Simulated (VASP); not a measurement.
# Sc2Si2O7 (C2/m) in VASP: further runs, part 2 of 2

VASP 6.6.1. The steps go on from the part before.

## Step 3: Relaxation of cell and atoms, r2SCAN

This run uses another cell than the first one, of 11.47 Å³/atom, 0.997 times its volume.

The input, POSCAR:

```
Sc2Si2O7
1.0
    3.2515000000     -4.2490000000      0.0000000000
    3.2515000000      4.2490000000      0.0000000000
   -1.0348993554      0.0000000000      4.5661917748
Sc Si O
2 2 7
Direct
    0.6905600000      0.3094400000      0.0000000000
    0.3094400000      0.6905600000      0.0000000000
    0.2237900000      0.2237900000      0.4084400000
    0.7762100000      0.7762100000      0.5915600000
    0.0782000000      0.3934000000      0.2137000000
    0.6066000000      0.9218000000      0.7863000000
    0.9218000000      0.6066000000      0.7863000000
    0.3934000000      0.0782000000      0.2137000000
    0.0000000000      0.0000000000      0.5000000000
    0.3934000000      0.3934000000      0.7208000000
    0.6066000000      0.6066000000      0.2792000000
```

The input, INCAR.step1:

```
SYSTEM = Sc2Si2O7
PREC = Accurate ; ENCUT = 600
ISMEAR = 0 ; SIGMA = 0.02
LREAL = .FALSE. ; LASPH = .TRUE.
NELM = 100 ; GGA = PE
ALGO = Normal ; EDIFF = 1E-4
LWAVE = .TRUE. ; LCHARG = .FALSE.
```

The input, INCAR.step2:

```
SYSTEM = Sc2Si2O7
PREC = Accurate ; ENCUT = 600
EDIFF = 1E-7 ; ISMEAR = 0
SIGMA = 0.02 ; LREAL = .FALSE.
LASPH = .TRUE. ; NELM = 100
ALGO = Normal ; ISIF = 3
LWAVE = .FALSE. ; LCHARG = .FALSE.
METAGGA = R2SCAN ; LMIXTAU = .TRUE.
IBRION = 2 ; NSW = 80
EDIFFG = -0.005 ; ISTART = 1
```

The input, KPOINTS:

```
regular mesh
0
G
  4 4 4
  0 0 0
```

Potentials or basis: VASP PAW PBE potentials, release 64 (Sc_sv, Si, O).

The run is started by

```console
$ cat potpaw_PBE.64/Sc_sv/POTCAR potpaw_PBE.64/Si/POTCAR potpaw_PBE.64/O/POTCAR > POTCAR
$ cp INCAR.step1 INCAR
$ mpirun -np 1 vasp_std > vasp.out
$ cp INCAR.step2 INCAR
$ mpirun -np 1 vasp_std > vasp.out
```

OUTCAR:

```text
SYSTEM = Sc2Si2O7
   PREC = Accurate
   ENCUT = 600
   EDIFF = 1E-7
   ISMEAR = 0
   LREAL = .FALSE.
   LASPH = .TRUE.
   NELM = 100
   ISIF = 3
   METAGGA = R2SCAN
   IBRION = 2
   NSW = 80
   EDIFFG = -0.005
   ISTART = 1

 ion  position               nearest neighbor table
   1  0.691  0.309  0.000-   5 2.08   6 2.08  10 2.10  11 2.10   7 2.19   8 2.19   2 3.24   2 3.40
                             2 3.40
   2  0.309  0.691  0.000-   7 2.08   8 2.08  10 2.10  11 2.10   5 2.19   6 2.19   1 3.24   1 3.40
                             1 3.40
   3  0.224  0.224  0.408-   9 1.61  10 1.63   5 1.63   8 1.63
   4  0.776  0.776  0.592-   9 1.61  11 1.63   6 1.63   7 1.63
   5  0.078  0.393  0.214-   3 1.63   1 2.08   2 2.19
   6  0.607  0.922  0.786-   4 1.63   1 2.08   2 2.19
   7  0.922  0.607  0.786-   4 1.63   2 2.08   1 2.19
   8  0.393  0.078  0.214-   3 1.63   2 2.08   1 2.19
   9  0.000  0.000  0.500-   3 1.61   4 1.61
  10  0.393  0.393  0.721-   3 1.63   2 2.10   1 2.10
[... 340 lines left out ...]
[... ionic steps 4 to 7 ...]

--------------------------------------- Ionic step        8  -------------------------------------------

 number of electron      71.9999999 magnetization

------------------------ aborting loop because EDIFF is reached ----------------------------------------
[... 85 lines left out ...]
--------------------------------------- Ionic step       10  -------------------------------------------

 number of electron      71.9999999 magnetization

 Free energy of the ion-electron system (eV)
  ---------------------------------------------------
  ext. energy  EPLUGINS =         0.00000000
  ---------------------------------------------------
  free energy    TOTEN  =      -120.06510771 eV

  energy without entropy =     -120.06510771  energy(sigma->0) =     -120.06510771

 E-fermi :   2.4265     XC(G=0): -10.9936

 val. band max:        2.1931285105   @ k =   0.0000   0.0000   0.0000
 cond. band min:       7.1373553613   @ k =   0.5000   0.5000   0.0000
 fundamental gap:      4.9442268509
 Fermi energy:         2.4264803243

 k-point     1 :       0.0000    0.0000    0.0000
  band No.  band energies     occupation
      1     -47.0716      2.00000
      2     -47.0418      2.00000
      3     -24.9147      2.00000
      4     -24.8664      2.00000
      5     -24.8481      2.00000
      6     -24.7273      2.00000
[... 1131 lines left out ...]
  FREE ENERGIE OF THE ION-ELECTRON SYSTEM (eV)
  ---------------------------------------------------
  free  energy   TOTEN  =      -120.0651077150 eV

  energy  without entropy=     -120.0651077150  energy(sigma->0) =     -120.06510771

 reached required accuracy - stopping structural energy minimisation
```

OSZICAR.step1:

```text
N       E                     dE             d eps       ncg     rms          rms(c)
DAV:   1     0.129068520270E+04    0.12907E+04   -0.37425E+04  2064   0.194E+03
DAV:   2     0.178030780155E+03   -0.11127E+04   -0.10912E+04  2104   0.607E+02
DAV:   3    -0.913039632451E+02   -0.26933E+03   -0.26104E+03  3167   0.257E+02
DAV:   4    -0.110007079880E+03   -0.18703E+02   -0.18659E+02  3176   0.853E+01
DAV:   5    -0.110356206289E+03   -0.34913E+00   -0.34862E+00  3360   0.141E+01    0.300E+01
DAV:   6    -0.925132021072E+02    0.17843E+02   -0.82612E+01  3104   0.658E+01    0.125E+01
DAV:   7    -0.928860143065E+02   -0.37281E+00   -0.66269E+00  3336   0.168E+01    0.660E+00
DAV:   8    -0.928477936059E+02    0.38221E-01   -0.14820E+00  2832   0.625E+00    0.185E+00
DAV:   9    -0.927971425397E+02    0.50651E-01   -0.38860E-01  3120   0.418E+00    0.490E-01
DAV:  10    -0.927990524613E+02   -0.19099E-02   -0.52840E-02  3160   0.223E+00    0.394E-01
DAV:  11    -0.927984538692E+02    0.59859E-03   -0.22949E-02  3016   0.977E-01    0.185E-01
DAV:  12    -0.927984296908E+02    0.24178E-04   -0.18624E-03  3000   0.368E-01    0.787E-02
DAV:  13    -0.927985937332E+02   -0.16404E-03   -0.44838E-04  2024   0.131E-01    0.403E-02
DAV:  14    -0.927985686072E+02    0.25126E-04   -0.59945E-05  1344   0.997E-02
   1 F= -.92798569E+02 E0= -.92798569E+02  d E =-.188009E-56
```

Wall time 54 min (1 thread of Intel Xeon Platinum 8488C (Sapphire Rapids), shared host); peak memory 0.41 GiB.

Results:

| Property | Result |
| --- | --- |
| Free energy | -120.0651 eV |
| Relaxed volume | 11.55 Å³/atom |
| Relaxed cell | a = 5.362 Å, b = 5.362 Å, c = 4.692 Å, α = 97.69°, β = 97.69°, γ = 105.09° |
| Space group after relaxing (to 0.05 Å) | C2/m (No. 12) |
| Energy gained by relaxing | 0.4 meV/atom |
| Ionic steps | 10 |
| Pressure after relaxing | 0.0 GPa |
| Largest force after relaxing | 0.005 eV/Å |
| Band gap on the k mesh | 4.94 eV, indirect (least direct gap 5.13 eV) |

Forces on the atoms (eV/Å):
```
Sc   0.000 -0.003  0.000
Sc   0.000  0.003  0.000
Si   0.000  0.000 -0.001
Si   0.000  0.000  0.001
O    0.002  0.000 -0.004
O   -0.002  0.000  0.004
O   -0.002  0.000  0.004
O    0.002  0.000 -0.004
O    0.000  0.000  0.000
O    0.000  0.000 -0.004
O    0.000  0.000  0.004
```

Step by step:
| step | energy change (eV) | largest force (eV/Å) | pressure (GPa) | volume (Å³) |
| --- | --- | --- | --- | --- |
| 1 | 0.0000 | 0.0863 | 1.42 | 126.17 |
| 2 | 0.0021 | 0.2120 | -1.69 | 128.04 |
| 3 | -0.0042 | 0.0710 | 0.00 | 127.01 |
| 4 | -0.0042 | 0.0693 | 0.02 | 126.99 |
| 5 | -0.0045 | 0.0481 | -0.03 | 127.11 |
| 6 | -0.0045 | 0.0227 | -0.02 | 127.07 |
| 7 | -0.0045 | 0.0440 | 0.01 | 127.07 |
| 8 | -0.0046 | 0.0099 | -0.01 | 127.07 |
| 9 | -0.0046 | 0.0102 | -0.01 | 127.07 |
| 10 | -0.0046 | 0.0047 | -0.01 | 127.07 |

Final structure:
```
CELL_PARAMETERS angstrom
3.26114 -4.25684 0.00185
3.26114 4.25684 0.00185
-1.03537 0.00000 4.57607
ATOMIC_POSITIONS crystal
Sc 0.69041 0.30959 0.00000
Sc 0.30959 0.69041 0.00000
Si 0.22390 0.22390 0.40842
Si 0.77610 0.77610 0.59158
O 0.07870 0.39354 0.21377
O 0.60646 0.92130 0.78623
O 0.92130 0.60646 0.78623
O 0.39354 0.07870 0.21377
O 0.00000 0.00000 0.50000
O 0.39360 0.39360 0.72037
O 0.60640 0.60640 0.27963
```

Levels at points of the mesh, in eV from the valence-band top:
| k point | band 34 | band 35 | band 36 | band 37 | band 38 | band 39 |
| --- | --- | --- | --- | --- | --- | --- |
| (0.00, 0.00, 0.00) | -0.57 | -0.50 | 0.00 | 5.41 | 5.51 | 5.82 |
| (0.50, 0.00, 0.00) | -0.66 | -0.33 | -0.32 | 5.37 | 5.47 | 5.86 |
| (0.50, 0.50, 0.00) | -0.76 | -0.69 | -0.18 | 4.94 | 5.68 | 5.68 |
| (0.00, 0.00, 0.50) | -0.70 | -0.13 | -0.06 | 5.64 | 5.65 | 5.78 |
| (0.50, 0.00, 0.50) | -0.60 | -0.46 | -0.13 | 5.50 | 5.66 | 5.84 |
| (0.50, 0.50, 0.50) | -0.45 | -0.40 | -0.18 | 5.28 | 5.45 | 5.92 |

Caveat: the PAW data sets were made with another functional, which shifts forces and pressure a little. Zero-point motion and thermal expansion aren't in these numbers.
